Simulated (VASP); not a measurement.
# Si (Ia-3) in VASP: a series of runs, part 2 of 2

VASP 6.6.1.

### Step 4. Relaxation of cell and atoms, PBEsol

This run uses another cell than the first one, of 18.26 Å³/atom, 1.016 times its volume.

The input, INCAR:

```
SYSTEM = Si
ALGO = Normal ; EDIFF = 1E-6
EDIFFG = -0.01 ; ENCUT = 600
GGA = PS ; IBRION = 2
ISIF = 3 ; ISMEAR = -1
LASPH = .True. ; LCHARG = .False.
LREAL = .False. ; LWAVE = .False.
NELM = 60 ; NSW = 80
PREC = Accurate ; SIGMA = 0.05
```

The input, KPOINTS:

```
k-points
0
Gamma
  4 4 4
  0 0 0
```

The input, POSCAR:

```
Si
1.0
   -3.3180000000      3.3180000000      3.3180000000
    3.3180000000     -3.3180000000      3.3180000000
    3.3180000000      3.3180000000     -3.3180000000
Si
8
Direct
    0.2006000000      0.2006000000      0.2006000000
    0.5000000000      0.0000000000      0.2994000000
    0.2994000000      0.5000000000      0.0000000000
    0.0000000000      0.2994000000      0.5000000000
    0.7994000000      0.7994000000      0.7994000000
    0.5000000000      0.0000000000      0.7006000000
    0.7006000000      0.5000000000      0.0000000000
    0.0000000000      0.7006000000      0.5000000000
```

Potentials or basis: VASP PAW PBE potentials, release 64 (Si).

Launch:

```console
$ cat potpaw_PBE.64/Si/POTCAR > POTCAR
$ mpirun -np 1 vasp_std > vasp.out
```

OUTCAR:

```text
SYSTEM = Si
   EDIFF = 1E-6
   EDIFFG = -0.01
   ENCUT = 600
   GGA = PS
   IBRION = 2
   ISIF = 3
   ISMEAR = -1
   LASPH = .True.
   LREAL = .False.
   NELM = 60
   NSW = 80
   PREC = Accurate

 ion  position               nearest neighbor table
   1  0.201  0.201  0.201-   5 2.31   3 2.39   4 2.39   2 2.39
   2  0.500  0.000  0.299-   6 2.31   3 2.39   1 2.39   4 2.39
   3  0.299  0.500  0.000-   7 2.31   2 2.39   1 2.39   4 2.39
   4  0.000  0.299  0.500-   8 2.31   3 2.39   1 2.39   2 2.39
   5  0.799  0.799  0.799-   1 2.31   6 2.39   7 2.39   8 2.39
   6  0.500  0.000  0.701-   2 2.31   7 2.39   5 2.39   8 2.39
   7  0.701  0.500  0.000-   3 2.31   6 2.39   8 2.39   5 2.39
   8  0.000  0.701  0.500-   4 2.31   5 2.39   6 2.39   7 2.39

  LATTYP: Found a body centered cubic cell.
 ALAT       =     6.6360000000

  Lattice vectors:

 A1 = (  -3.3180000000,   3.3180000000,   3.3180000000)
 A2 = (   3.3180000000,  -3.3180000000,   3.3180000000)
 A3 = (   3.3180000000,   3.3180000000,  -3.3180000000)

Analysis of symmetry for initial positions (statically):
=====================================================================
 Subroutine PRICEL returns:
 Original cell was already a primitive cell.

 Routine SETGRP: Setting up the symmetry group for a
 body centered cubic supercell.

 Subroutine GETGRP returns: Found 24 space group operations
 (whereof  6 operations were pure point group operations)
 out of a pool of 48 trial point group operations.

The static configuration has the point symmetry S_6 .
 The point group associated with its full space group is T_h .

Analysis of symmetry for dynamics (positions and initial velocities):
=====================================================================
 Subroutine PRICEL returns:
 Original cell was already a primitive cell.

 Routine SETGRP: Setting up the symmetry group for a
 body centered cubic supercell.

 Subroutine GETGRP returns: Found 24 space group operations
 (whereof  6 operations were pure point group operations)
 out of a pool of 48 trial point group operations.

The dynamic configuration has the point symmetry S_6 .
 The point group associated with its full space group is T_h .

 Subroutine INISYM returns: Found 24 space group operations
 (whereof  6 operations are pure point group operations),
 and found     1 'primitive' translations

----------------------------------------------------------------------------------------

                                     Primitive cell

  volume of cell :     146.1131

  direct lattice vectors                    reciprocal lattice vectors
    -3.318000000  3.318000000  3.318000000     0.000000000  0.150693189  0.150693189
     3.318000000 -3.318000000  3.318000000     0.150693189  0.000000000  0.150693189
     3.318000000  3.318000000 -3.318000000     0.150693189  0.150693189  0.000000000

  length of vectors
     5.746944580  5.746944580  5.746944580     0.213112351  0.213112351  0.213112351

  position of ions in fractional coordinates (direct lattice)
     0.200600000  0.200600000  0.200600000
     0.500000000  0.000000000  0.299400000
     0.299400000  0.500000000  0.000000000
     0.000000000  0.299400000  0.500000000
     0.799400000  0.799400000  0.799400000
     0.500000000  0.000000000  0.700600000
     0.700600000  0.500000000  0.000000000
     0.000000000  0.700600000  0.500000000

  ion indices of the primitive-cell ions
   primitive index   ion index
                 1           1
                 2           2
                 3           3
                 4           4
                 5           5
                 6           6
                 7           7
                 8           8

----------------------------------------------------------------------------------------

 KPOINTS: k-points

Automatic generation of k-mesh.
 Grid dimensions read from file:
 generate k-points for:    4    4    4

 Generating k-lattice:

  Cartesian coordinates                     Fractional coordinates (reciprocal lattice)
     0.000000000  0.037673297  0.037673297     0.250000000  0.000000000  0.000000000
     0.037673297  0.000000000  0.037673297     0.000000000  0.250000000  0.000000000
     0.037673297  0.037673297  0.000000000     0.000000000  0.000000000  0.250000000

  Length of vectors
     0.053278088  0.053278088  0.053278088

  Shift w.r.t. Gamma in fractional coordinates (k-lattice)
     0.000000000  0.000000000  0.000000000

 Subroutine IBZKPT returns following result:
 ===========================================

 Found      8 irreducible k-points:

 Following reciprocal coordinates:
            Coordinates               Weight
  0.000000  0.000000  0.000000      1.000000
  0.250000  0.000000  0.000000     12.000000
  0.500000  0.000000  0.000000      6.000000
  0.250000  0.250000  0.000000     24.000000
  0.250000  0.250000  0.250000      2.000000
 -0.250000  0.250000  0.250000      6.000000
  0.500000  0.500000  0.250000     12.000000
  0.500000  0.500000  0.500000      1.000000
   k-points           NKPTS =      8   k-points in BZ     NKDIM =      8   number of bands    NBANDS=     21
   number of dos      NEDOS =    301   number of ions     NIONS =      8
   total plane-waves  NPLWV = 110592
   dimension x,y,z NGX =    48 NGY =   48 NGZ =   48
   dimension x,y,z NGXF=    96 NGYF=   96 NGZF=   96
   ions per type =               8
   NGX,Y,Z   is equivalent  to a cutoff of  13.89, 13.89, 13.89 a.u.
   NGXF,Y,Z  is equivalent  to a cutoff of  27.77, 27.77, 27.77 a.u.
 SYSTEM =  Si
   PREC   = accura    normal or accurate (medium, high low for compatibility)
   ISTART =      0    job   : 0-new  1-cont  2-samecut
   ICHARG =      2    charge: 1-file 2-atom 10-const
   ISPIN  =      1    spin polarized calculation?
   LNONCOLLINEAR =      F non collinear calculations
   LSORBIT =      F    spin-orbit coupling
   LASPH  =      T    aspherical Exc in radial PAW
   ENCUT  =  600.0 eV  44.10 Ry    6.64 a.u.  11.48 11.48 11.48*2*pi/ulx,y,z
   NELM   =     60;   NELMIN=  2; NELMDL= -5     # of ELM steps
   EDIFF  = 0.1E-05   stopping-criterion for ELM
   LREAL  =      F    real-space projection
   EDIFFG = -.1E-01   stopping-criterion for IOM
   NSW    =     80    number of steps for IOM
   IBRION =      2    ionic relax: 0-MD 1-quasi-New 2-CG
   NFREE  =      1    steps in history (QN), initial steepest desc. (CG)
   ISIF   =      3    stress and relaxation
   ISYM   =      2    0-nonsym 1-usesym 2-fastsym
   POTIM  = 0.5000    time-step for ionic-motion
   TEBEG  =    0.0;   TEEND  =   0.0 temperature during run
   PSTRESS=    0.0 pullay stress
   NELECT =      32.0000    total number of electrons
   NUPDOWN=      -1.0000    fix difference up-down
   EMIN   =  10.00;   EMAX   =-10.00  energy-range for DOS
   EFERMI =   0.00;   METHOD = LEGACY
   ISMEAR =    -1;   SIGMA  =   0.05  broadening in eV -4-tet -1-fermi 0-gaus
   EFERMI_NEDOS =   21; number of points for ismear=-14 and -15
   IALGO  =     38    algorithm
   IMIX   =      4    mixing-type and parameters
     AMIX     =   0.40;   BMIX     =  1.00
     AMIX_MAG =   1.60;   BMIX_MAG =  1.00
  volume/ion in A,a.u.               =      18.26       123.25
  Fermi-wavevector in a.u.,A,eV,Ry     =   0.986798  1.864779 13.248960  0.973771
  Thomas-Fermi vector in A             =   2.118206
   LORBIT       =      0    0 simple, 1 ext, 2 COOP (PROOUT), +10 PAW based schemes
   GGA     = PS    functional components
   LHFCALC =     F    Hartree Fock is set to
   AEXX    =    0.0000 exact exchange contribution
   IVDW    =     0    specifies the selected vdW correction
   LEPSILON=     F    determine dielectric tensor
   LRPA    =     F    only Hartree local field effects (RPA)
 conjugate gradient relaxation of ions
 non-spin polarized calculation
  energy-cutoff  :      600.00
  volume of cell :      146.11
 maximum number of plane-waves:      4904
 NGX is ok and might be reduce to    48
   NGX = 23   NGY = 23   NGZ = 23

--------------------------------------- Ionic step        1  -------------------------------------------

 number of electron      31.9999999 magnetization

 Free energy of the ion-electron system (eV)
  ---------------------------------------------------
  ext. energy  EPLUGINS =         0.00000000
  ---------------------------------------------------
  free energy    TOTEN  =       -44.98002492 eV

  energy without entropy =      -44.97161398  energy(sigma->0) =      -44.97581945

------------------------ aborting loop because EDIFF is reached ----------------------------------------

  FORCE on cell =-STRESS in cart. coord.  units (eV):
  Direction    XX          YY          ZZ          XY          YZ          ZX
  --------------------------------------------------------------------------------------
  -------------------------------------------------------------------------------------
  Total       -0.4390730     -0.4390730     -0.4390730      0.0000000     -0.0000000      0.0000000
  in kB       -4.8145772     -4.8145772     -4.8145772      0.0000000     -0.0000000      0.0000000
  external PRESSURE =      -4.8145772 kB  Pullay stress =       0.0000000 kB
[... 197 lines left out ...]
--------------------------------------- Ionic step        6  -------------------------------------------

 number of electron      31.9999999 magnetization

 Free energy of the ion-electron system (eV)
  ---------------------------------------------------
  ext. energy  EPLUGINS =         0.00000000
  ---------------------------------------------------
  free energy    TOTEN  =       -45.01523407 eV

  energy without entropy =      -45.00555015  energy(sigma->0) =      -45.01039211

 E-fermi :   7.3072     XC(G=0): -10.1380

 val. band max:        6.7461340799   @ k =   0.5000   0.5000   0.2500
 cond. band min:       7.3949392848   @ k =   0.5000   0.5000   0.2500
 fundamental gap:      0.6488052049
 Fermi energy:         7.3072044796

 k-point     1 :       0.0000    0.0000    0.0000
  band No.  band energies     occupation
      1      -5.5834      2.00000
      2      -1.1358      2.00000
      3      -0.7472      2.00000
      4      -0.7472      2.00000
      5      -0.7472      2.00000
      6       0.7249      2.00000
[... 216 lines left out ...]
  FREE ENERGIE OF THE ION-ELECTRON SYSTEM (eV)
  ---------------------------------------------------
  free  energy   TOTEN  =       -45.0152340652 eV

  energy  without entropy=      -45.0055501452  energy(sigma->0) =      -45.01039211

 reached required accuracy - stopping structural energy minimisation
```

Wall time 60 s (1 thread of Intel Xeon 6975P-C (Granite Rapids), shared host); peak memory 0.31 GiB.

Results:

| Item | Value |
| --- | --- |
| Free energy | -45.0152 eV |
| Relaxed volume | 17.99 Å³/atom |
| Relaxed cell | a = 5.718 Å, b = 5.718 Å, c = 5.718 Å, α = 109.47°, β = 109.47°, γ = 109.47° |
| Space group after relaxing (to 0.05 Å) | Ia-3 (No. 206) |
| Energy gained by relaxing | 4.4 meV/atom |
| Ionic steps | 6 |
| Pressure after relaxing | 0.0 GPa |
| Band gap on the k mesh | zero (band 16 reaches 7.46 eV, above the bottom of band 17 at 7.39 eV) |

Step by step:
| step | energy change (eV) | largest force (eV/Å) | pressure (GPa) | volume (Å³) |
| --- | --- | --- | --- | --- |
| 1 | 0.0000 | 0.3336 | -0.48 | 146.11 |
| 2 | -0.0307 | 0.0995 | -0.38 | 144.96 |
| 3 | -0.0348 | 0.0196 | -0.28 | 144.32 |
| 4 | -0.0348 | 0.0129 | -0.29 | 144.36 |
| 5 | -0.0349 | 0.0155 | 0.28 | 143.58 |
| 6 | -0.0352 | 0.0019 | 0.01 | 143.95 |

Final structure:
```
CELL_PARAMETERS angstrom
-3.30158 3.30158 3.30158
3.30158 -3.30158 3.30158
3.30158 3.30158 -3.30158
ATOMIC_POSITIONS crystal
Si 0.20482 0.20482 0.20482
Si 0.50000 0.00000 0.29518
Si 0.29518 0.50000 0.00000
Si 0.00000 0.29518 0.50000
Si 0.79518 0.79518 0.79518
Si 0.50000 0.00000 0.70482
Si 0.70482 0.50000 0.00000
Si 0.00000 0.70482 0.50000
```

Levels at points of the mesh, in eV from the Fermi level:
| k point | band 12 | band 13 | band 14 | band 15 | band 16 | band 17 | band 18 | band 19 | band 20 | band 21 |
| --- | --- | --- | --- | --- | --- | --- | --- | --- | --- | --- |
| (0.00, 0.00, 0.00) | -4.28 | -4.28 | -1.56 | -1.56 | -0.90 | 1.61 | 1.61 | 1.61 | 3.67 | 3.67 |
| (0.50, 0.00, 0.00) | -2.75 | -2.23 | -2.23 | -1.41 | -1.41 | 0.25 | 0.25 | 1.92 | 1.92 | 2.04 |
| (0.50, 0.50, 0.50) | -2.73 | -2.73 | -0.76 | 0.16 | 0.16 | 0.16 | 2.78 | 2.78 | 2.78 | 2.85 |

Caveat: the PAW data sets were made with another functional, which shifts forces and pressure a little.

### Step 5. The runs side by side

```csv
task,cell,k mesh,cutoff (eV),gap on the mesh (eV),pressure (GPa),largest force (eV/Å)
single point,"a = 5.716 Å, angles 109.5°, 8 atoms",4 × 4 × 4,520,none,0.1,0.01
single point,"a = 5.716 Å, angles 109.5°, 8 atoms",6 × 6 × 6,520,none,0.2,0.03
relaxation of cell and atoms,"relaxed from a = 5.747 Å, angles 109.5°, 8 atoms",4 × 4 × 4,600,none,0.0,-
```

Alike in all rows: level PBEsol; potentials or basis VASP PAW PBE potentials, release 64 (Si); no spin polarisation; smearing fermi-dirac 0.05 eV.

Caveats: the PAW data sets were made with another functional, which shifts forces and pressure a little.

Total energies depend on the potentials used, so only differences within one code and one set of settings carry meaning.
